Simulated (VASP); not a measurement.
# Cs2KYF6 (Fm-3m) in VASP: further runs, part 2 of 2

VASP 6.6.1. Earlier steps stand in the parts before.

### 4 Single point, r2SCAN

This run uses another cell than the first one, of 20.58 Å³/atom.

POSCAR

```
Cs2KYF6
1.0
    0.0000000000      4.6862244900      4.6862244900
    4.6862244900      0.0000000000      4.6862244900
    4.6862244900      4.6862244900      0.0000000000
K Cs Y F
1 2 1 6
Direct
    0.5000000000      0.5000000000      0.5000000000
    0.2500000000      0.2500000000      0.2500000000
    0.7500000000      0.7500000000      0.7500000000
    0.0000000000      0.0000000000      0.0000000000
    0.7694688409      0.2305311591      0.2305311591
    0.2305311591      0.7694688409      0.2305311591
    0.2305311591      0.7694688409      0.7694688409
    0.7694688409      0.2305311591      0.7694688409
    0.2305311591      0.2305311591      0.7694688409
    0.7694688409      0.7694688409      0.2305311591
```

INCAR.step1

```
PREC = Accurate ; ENCUT = 520
ISMEAR = -1 ; SIGMA = 0.02
LREAL = False ; LASPH = True
NELM = 60 ; NBANDS = 51
GGA = PE ; ALGO = Normal
EDIFF = 1E-4 ; LWAVE = True
LCHARG = False
```

INCAR.step2

```
PREC = Accurate ; ENCUT = 520
EDIFF = 1E-6 ; ISMEAR = -1
SIGMA = 0.02 ; LREAL = False
LASPH = True ; NELM = 60
ALGO = Normal ; ISIF = 2
LWAVE = False ; LCHARG = False
METAGGA = R2SCAN ; LMIXTAU = True
NBANDS = 51 ; ISTART = 1
```

KPOINTS

```
regular mesh
0
Gamma
  6 6 6
```

Potentials or basis: VASP PAW PBE potentials, release 64 (K_sv, Cs_sv, Y_sv, F).

On the command line:

```console
> cat potpaw_PBE.64/K_sv/POTCAR potpaw_PBE.64/Cs_sv/POTCAR potpaw_PBE.64/Y_sv/POTCAR potpaw_PBE.64/F/POTCAR > POTCAR
> cp INCAR.step1 INCAR
> mpirun -np 1 vasp_std > vasp.out
> cp INCAR.step2 INCAR
> mpirun -np 1 vasp_std > vasp.out
```

OUTCAR:

```text
PREC = Accurate
   ENCUT = 520
   EDIFF = 1E-6
   ISMEAR = -1
   LREAL = False
   LASPH = True
   NELM = 60
   ISIF = 2
   METAGGA = R2SCAN
   ISTART = 1

 ion  position               nearest neighbor table
   1  0.500  0.500  0.500-   5 2.53   6 2.53   7 2.53   8 2.53   9 2.53  10 2.53
   2  0.250  0.250  0.250-
   3  0.750  0.750  0.750-
   4  0.000  0.000  0.000-   5 2.16   6 2.16   7 2.16   8 2.16   9 2.16  10 2.16
   5  0.769  0.231  0.231-   4 2.16   1 2.53
   6  0.231  0.769  0.231-   4 2.16   1 2.53
   7  0.231  0.769  0.769-   4 2.16   1 2.53
   8  0.769  0.231  0.769-   4 2.16   1 2.53
   9  0.231  0.231  0.769-   4 2.16   1 2.53
  10  0.769  0.769  0.231-   4 2.16   1 2.53

  LATTYP: Found a face centered cubic cell.
 ALAT       =     9.3724489800

  Lattice vectors:

 A1 = (   0.0000000000,   4.6862244900,   4.6862244900)
 A2 = (   4.6862244900,   0.0000000000,   4.6862244900)
 A3 = (   4.6862244900,   4.6862244900,   0.0000000000)

Analysis of symmetry for initial positions (statically):
=====================================================================
 Subroutine PRICEL returns:
 Original cell was already a primitive cell.

 Routine SETGRP: Setting up the symmetry group for a
 face centered cubic supercell.

 Subroutine GETGRP returns: Found 48 space group operations
 (whereof 48 operations were pure point group operations)
 out of a pool of 48 trial point group operations.

The static configuration has the point symmetry O_h .

Analysis of symmetry for dynamics (positions and initial velocities):
=====================================================================
 Subroutine PRICEL returns:
 Original cell was already a primitive cell.

 Routine SETGRP: Setting up the symmetry group for a
 face centered cubic supercell.

 Subroutine GETGRP returns: Found 48 space group operations
[... 135 lines left out ...]
   METAGGA = R2SCAN    functional components
   LHFCALC =     F    Hartree Fock is set to
   AEXX    =    0.0000 exact exchange contribution
   IVDW    =     0    specifies the selected vdW correction
   LEPSILON=     F    determine dielectric tensor
   LRPA    =     F    only Hartree local field effects (RPA)
 non-spin polarized calculation
  energy-cutoff  :      520.00
  volume of cell :      205.83
 maximum number of plane-waves:      5577
 NGX is ok and might be reduce to    50
   NGX = 25   NGY = 25   NGZ = 25

 number of electron      80.0000080 magnetization

 Free energy of the ion-electron system (eV)
  ---------------------------------------------------
  ext. energy  EPLUGINS =         0.00000000
  ---------------------------------------------------
  free energy    TOTEN  =      -130.92409889 eV

  energy without entropy =     -130.92409889  energy(sigma->0) =     -130.92409889

 E-fermi :  -2.4254     XC(G=0):  -9.1143

 val. band max:       -2.9608466767   @ k =   0.0000   0.0000   0.0000
 cond. band min:       4.6959067873   @ k =   0.0000   0.0000   0.0000
 fundamental gap:      7.6567534640
 Fermi energy:        -2.4254225069

 k-point     1 :       0.0000    0.0000    0.0000
  band No.  band energies     occupation
      1     -41.7055      2.00000
      2     -28.7997      2.00000
      3     -23.8885      2.00000
      4     -23.8885      2.00000
      5     -23.8885      2.00000
      6     -23.2067      2.00000
[... 853 lines left out ...]
     50       8.1047      0.00000
     51       8.4203      0.00000

------------------------ aborting loop because EDIFF is reached ----------------------------------------

  FORCE on cell =-STRESS in cart. coord.  units (eV):
  Direction    XX          YY          ZZ          XY          YZ          ZX
  --------------------------------------------------------------------------------------
  -------------------------------------------------------------------------------------
  Total        0.8996511      0.8996511      0.8996511     -0.0000000      0.0000000     -0.0000000
  in kB        7.0030210      7.0030210      7.0030210     -0.0000000      0.0000000     -0.0000000
  external PRESSURE =       7.0030210 kB  Pullay stress =       0.0000000 kB

 VOLUME and BASIS-vectors are now :
 -----------------------------------------------------------------------------
  energy-cutoff  :      520.00
  volume of cell :      205.83
      direct lattice vectors                 reciprocal lattice vectors
     0.000000000  4.686224490  4.686224490    -0.106695700  0.106695700  0.106695700
     4.686224490  0.000000000  4.686224490     0.106695700 -0.106695700  0.106695700
     4.686224490  4.686224490  0.000000000     0.106695700  0.106695700 -0.106695700

 POSITION                                       TOTAL-FORCE (eV/Angst)
 -----------------------------------------------------------------------------------
      4.68622      4.68622      4.68622         0.000000     -0.000000      0.000000
      2.34311      2.34311      2.34311        -0.000000     -0.000000      0.000000
      7.02934      7.02934      7.02934         0.000000     -0.000000      0.000000
      0.00000      0.00000      0.00000         0.000000     -0.000000      0.000000
      2.16064      4.68622      4.68622         0.007726     -0.000000      0.000000
      4.68622      2.16064      4.68622         0.000000      0.007726      0.000000
      7.21181      4.68622      4.68622        -0.007726     -0.000000      0.000000
      4.68622      7.21181      4.68622         0.000000     -0.007726      0.000000
      4.68622      4.68622      2.16064         0.000000     -0.000000      0.007726
      4.68622      4.68622      7.21181         0.000000     -0.000000     -0.007726
 -----------------------------------------------------------------------------------
    total drift:                                0.000000     -0.000000      0.000000

  FREE ENERGIE OF THE ION-ELECTRON SYSTEM (eV)
  ---------------------------------------------------
  free  energy   TOTEN  =      -130.9240988930 eV

  energy  without entropy=     -130.9240988930  energy(sigma->0) =     -130.92409889
```

OUTCAR.step1:

```text
PREC = Accurate
   ENCUT = 520
   ISMEAR = -1
   LREAL = False
   LASPH = True
   NELM = 60
[... 1104 lines left out ...]
      4.68622      7.21181      4.68622        -0.000000     -0.056268     -0.000000
      4.68622      4.68622      2.16064        -0.000000     -0.000000      0.056268
      4.68622      4.68622      7.21181        -0.000000     -0.000000     -0.056268
 -----------------------------------------------------------------------------------
    total drift:                                0.000000     -0.000000      0.000000

  FREE ENERGIE OF THE ION-ELECTRON SYSTEM (eV)
  ---------------------------------------------------
  free  energy   TOTEN  =       -53.4437782198 eV

  energy  without entropy=      -53.4437782198  energy(sigma->0) =      -53.44377822
```

Wall time 7.1 min (1 thread of AMD EPYC 9R45 (Zen 5), shared host); peak memory 0.47 GiB.

Results:

```yaml
Free_energy: -130.9241 eV
Pressure: 0.7 GPa
Largest_force: 0.008 eV/Å
Band_gap_on_the_k_mesh: 7.66 eV
```

Forces in eV/Å, atoms in the order of the input:
```
K    0.000  0.000  0.000
Cs   0.000  0.000  0.000
Cs   0.000  0.000  0.000
Y    0.000  0.000  0.000
F    0.008  0.000  0.000
F    0.000  0.008  0.000
F   -0.008  0.000  0.000
F    0.000 -0.008  0.000
F    0.000  0.000  0.008
F    0.000  0.000 -0.008
```

Caveat: the PAW data sets were made with another functional, which shifts forces and pressure a little; spin-orbit coupling is left out, which moves the levels of the heavy elements. r2SCAN opens gaps a little over a GGA but as a rule still falls short of measured ones.

### 5 Single point, r2SCAN

This run uses another cell than the first one, of 21.84 Å³/atom.

POSCAR

```
Cs2KYF6
1.0
    0.0000000000      4.7799737400      4.7799737400
    4.7799737400      0.0000000000      4.7799737400
    4.7799737400      4.7799737400      0.0000000000
K Cs Y F
1 2 1 6
Direct
    0.5000000000      0.5000000000      0.5000000000
    0.2500000000      0.2500000000      0.2500000000
    0.7500000000      0.7500000000      0.7500000000
    0.0000000000      0.0000000000      0.0000000000
    0.7722918459      0.2277081541      0.2277081541
    0.2277081541      0.7722918459      0.2277081541
    0.2277081541      0.7722918459      0.7722918459
    0.7722918459      0.2277081541      0.7722918459
    0.2277081541      0.2277081541      0.7722918459
    0.7722918459      0.7722918459      0.2277081541
```

INCAR.step1

```
SYSTEM = Cs2KYF6
PREC = Accurate
ENCUT = 520
ISMEAR = -1
SIGMA = 0.02
LREAL = .FALSE.
LASPH = .TRUE.
NELM = 100
NBANDS = 51
GGA = PE
ALGO = Normal
EDIFF = 1E-4
LWAVE = .TRUE.
LCHARG = .FALSE.
```

INCAR.step2

```
SYSTEM = Cs2KYF6
PREC = Accurate
ENCUT = 520
EDIFF = 1E-7
ISMEAR = -1
SIGMA = 0.02
LREAL = .FALSE.
LASPH = .TRUE.
NELM = 100
ALGO = Normal
ISIF = 2
LWAVE = .FALSE.
LCHARG = .FALSE.
METAGGA = R2SCAN
LMIXTAU = .TRUE.
NBANDS = 51
ISTART = 1
```

KPOINTS

```
regular mesh
0
G
  6 6 6
  0 0 0
```

Potentials or basis: VASP PAW PBE potentials, release 64 (K_sv, Cs_sv, Y_sv, F).

On the command line:

```console
> cat potpaw_PBE.64/K_sv/POTCAR potpaw_PBE.64/Cs_sv/POTCAR potpaw_PBE.64/Y_sv/POTCAR potpaw_PBE.64/F/POTCAR > POTCAR
> cp INCAR.step1 INCAR
> mpirun -np 1 vasp_std > vasp.out
> cp INCAR.step2 INCAR
> mpirun -np 1 vasp_std > vasp.out
```

OUTCAR:

```text
SYSTEM = Cs2KYF6
   PREC = Accurate
   ENCUT = 520
   EDIFF = 1E-7
   ISMEAR = -1
   LREAL = .FALSE.
   LASPH = .TRUE.
   NELM = 100
   ISIF = 2
   METAGGA = R2SCAN
   ISTART = 1

 ion  position               nearest neighbor table
   1  0.500  0.500  0.500-   5 2.60   6 2.60   7 2.60   8 2.60   9 2.60  10 2.60
   2  0.250  0.250  0.250-
   3  0.750  0.750  0.750-
   4  0.000  0.000  0.000-   5 2.18   6 2.18   7 2.18   8 2.18   9 2.18  10 2.18
   5  0.772  0.228  0.228-   4 2.18   1 2.60
   6  0.228  0.772  0.228-   4 2.18   1 2.60
   7  0.228  0.772  0.772-   4 2.18   1 2.60
[... 1071 lines left out ...]
  in kB      -12.6373224    -12.6373224    -12.6373224      0.0000000      0.0000000      0.0000000
  external PRESSURE =     -12.6373224 kB  Pullay stress =       0.0000000 kB

 VOLUME and BASIS-vectors are now :
 -----------------------------------------------------------------------------
  energy-cutoff  :      520.00
  volume of cell :      218.43
      direct lattice vectors                 reciprocal lattice vectors
     0.000000000  4.779973740  4.779973740    -0.104603085  0.104603085  0.104603085
     4.779973740  0.000000000  4.779973740     0.104603085 -0.104603085  0.104603085
     4.779973740  4.779973740  0.000000000     0.104603085  0.104603085 -0.104603085

 POSITION                                       TOTAL-FORCE (eV/Angst)
 -----------------------------------------------------------------------------------
      4.77997      4.77997      4.77997        -0.000000      0.000000     -0.000000
      2.38999      2.38999      2.38999         0.000000      0.000000     -0.000000
      7.16996      7.16996      7.16996        -0.000000     -0.000000     -0.000000
      0.00000      0.00000      0.00000        -0.000000      0.000000     -0.000000
      2.17688      4.77997      4.77997         0.012373      0.000000     -0.000000
      4.77997      2.17688      4.77997        -0.000000      0.012373     -0.000000
      7.38307      4.77997      4.77997        -0.012373      0.000000     -0.000000
      4.77997      7.38307      4.77997        -0.000000     -0.012373     -0.000000
      4.77997      4.77997      2.17688        -0.000000      0.000000      0.012373
      4.77997      4.77997      7.38307        -0.000000      0.000000     -0.012373
 -----------------------------------------------------------------------------------
    total drift:                               -0.000000     -0.000000     -0.000000

  FREE ENERGIE OF THE ION-ELECTRON SYSTEM (eV)
  ---------------------------------------------------
  free  energy   TOTEN  =      -130.9118697333 eV

  energy  without entropy=     -130.9118697333  energy(sigma->0) =     -130.91186973
```

Wall time 29 min (1 thread of AMD EPYC 7R13, shared host); peak memory 0.49 GiB.

Results:

```yaml
Free_energy: -130.9119 eV
Pressure: -1.3 GPa
Largest_force: 0.012 eV/Å
Band_gap_on_the_k_mesh: 7.33 eV
```

Forces on the atoms (eV/Å):
```
K    0.000  0.000  0.000
Cs   0.000  0.000  0.000
Cs   0.000  0.000  0.000
Y    0.000  0.000  0.000
F    0.012  0.000  0.000
F    0.000  0.012  0.000
F   -0.012  0.000  0.000
F    0.000 -0.012  0.000
F    0.000  0.000  0.012
F    0.000  0.000 -0.012
```

Levels at points of the mesh, in eV from the valence-band top:
| k point | band 37 | band 38 | band 39 | band 40 | band 41 | band 42 | band 43 | band 44 |
| --- | --- | --- | --- | --- | --- | --- | --- | --- |
| (0.00, 0.00, 0.00) | -0.11 | 0.00 | 0.00 | 0.00 | 7.33 | 8.60 | 8.60 | 9.07 |
| (0.50, 0.00, 0.00) | -0.24 | -0.08 | -0.08 | -0.07 | 9.09 | 9.11 | 9.17 | 9.17 |
| (0.50, 0.50, 0.00) | -0.18 | -0.14 | -0.14 | -0.01 | 8.83 | 9.09 | 9.33 | 9.33 |

Caveat: the PAW data sets were made with another functional, which shifts forces and pressure a little; spin-orbit coupling is left out, which moves the levels of the heavy elements.

### 6 Single point, r2SCAN

This run uses another cell than the first one, of 22.26 Å³/atom.

POSCAR

```
Cs2KYF6
1.0
    0.0000000000      4.8104202500      4.8104202500
    4.8104202500      0.0000000000      4.8104202500
    4.8104202500      4.8104202500      0.0000000000
K Cs Y F
1 2 1 6
Direct
    0.5000000000      0.5000000000      0.5000000000
    0.2500000000      0.2500000000      0.2500000000
    0.7500000000      0.7500000000      0.7500000000
    0.0000000000      0.0000000000      0.0000000000
    0.7732648562      0.2267351438      0.2267351438
    0.2267351438      0.7732648562      0.2267351438
    0.2267351438      0.7732648562      0.7732648562
    0.7732648562      0.2267351438      0.7732648562
    0.2267351438      0.2267351438      0.7732648562
    0.7732648562      0.7732648562      0.2267351438
```

INCAR.step1

```
PREC     = Accurate       # precision mode
ENCUT    = 520            # plane-wave cutoff, eV
ISMEAR   = -1             # smearing method
SIGMA    = 0.02           # smearing width, eV
LREAL    = False          # projectors in reciprocal space
LASPH    = True           # aspherical terms in the spheres
NELM     = 80             # most SCF steps
NBANDS   = 51             # bands
GGA      = PE             # functional
ALGO     = Normal         # electronic algorithm
EDIFF    = 1E-4           # SCF threshold, eV
LWAVE    = True           # write WAVECAR
LCHARG   = False          # write CHGCAR
```

INCAR.step2

```
PREC     = Accurate       # precision mode
ENCUT    = 520            # plane-wave cutoff, eV
EDIFF    = 1E-6           # SCF threshold, eV
ISMEAR   = -1             # smearing method
SIGMA    = 0.02           # smearing width, eV
LREAL    = False          # projectors in reciprocal space
LASPH    = True           # aspherical terms in the spheres
NELM     = 80             # most SCF steps
ALGO     = Normal         # electronic algorithm
ISIF     = 2              # what is computed and relaxed
LWAVE    = False          # write WAVECAR
LCHARG   = False          # write CHGCAR
METAGGA  = R2SCAN         # meta-GGA
LMIXTAU  = True         
NBANDS   = 51             # bands
ISTART   = 1
```

KPOINTS

```
Automatic mesh
0
Gamma
  6 6 6
```

Potentials or basis: VASP PAW PBE potentials, release 64 (K_sv, Cs_sv, Y_sv, F).

On the command line:

```console
> cat potpaw_PBE.64/K_sv/POTCAR potpaw_PBE.64/Cs_sv/POTCAR potpaw_PBE.64/Y_sv/POTCAR potpaw_PBE.64/F/POTCAR > POTCAR
> cp INCAR.step1 INCAR
> mpirun -np 1 vasp_std > vasp.out
> cp INCAR.step2 INCAR
> mpirun -np 1 vasp_std > vasp.out
```

It took 36 min on 1 thread of AMD EPYC 7R13, shared host; peak memory 0.56 GiB.

The run converged. Its results:

```yaml
Free_energy: -130.8768 eV
Pressure: -1.8 GPa
Largest_force: 0.013 eV/Å
Band_gap_on_the_k_mesh: 7.23 eV
```

Forces on the atoms (eV/Å):
```
K    0.000  0.000  0.000
Cs   0.000  0.000  0.000
Cs   0.000  0.000  0.000
Y    0.000  0.000  0.000
F    0.013  0.000  0.000
F    0.000  0.013  0.000
F   -0.013  0.000  0.000
F    0.000 -0.013  0.000
F    0.000  0.000  0.013
F    0.000  0.000 -0.013
```

Levels at points of the mesh, in eV from the valence-band top:
```csv
k point,band 38,band 39,band 40,band 41,band 42,band 43
"(0.00, 0.00, 0.00)",0.00,0.00,0.00,7.23,8.56,8.56
"(0.50, 0.00, 0.00)",-0.08,-0.08,-0.07,8.98,8.98,9.13
"(0.50, 0.50, 0.00)",-0.16,-0.16,-0.01,8.74,9.01,9.27
```

Caveat: the PAW data sets were made with another functional, which shifts forces and pressure a little; spin-orbit coupling is left out, which moves the levels of the heavy elements.

### 7 The runs side by side

```tsv
cell	gap on the mesh (eV)	pressure (GPa)	largest force (eV/Å)
a = 6.536 Å, angles 60.0°, 10 atoms, atomic positions A	7.90	2.5	0.01
a = 6.582 Å, angles 60.0°, 10 atoms, atomic positions B	7.78	1.6	0.01
a = 6.627 Å, angles 60.0°, 10 atoms, atomic positions C	7.66	0.7	0.01
a = 6.760 Å, angles 60.0°, 10 atoms, atomic positions D	7.33	-1.3	0.01
a = 6.803 Å, angles 60.0°, 10 atoms, atomic positions E	7.23	-1.8	0.01
```

Alike in all rows: task single point; level r2SCAN; potentials or basis VASP PAW PBE potentials, release 64 (K_sv, Cs_sv, Y_sv, F); no spin polarisation; k mesh 6 × 6 × 6; cutoff (eV) 520; smearing fermi-dirac 0.02 eV.

Caveats: the PAW data sets were made with another functional, which shifts forces and pressure a little; spin-orbit coupling is left out, which moves the levels of the heavy elements.

Absolute energies hang on the potentials; compare differences alone.
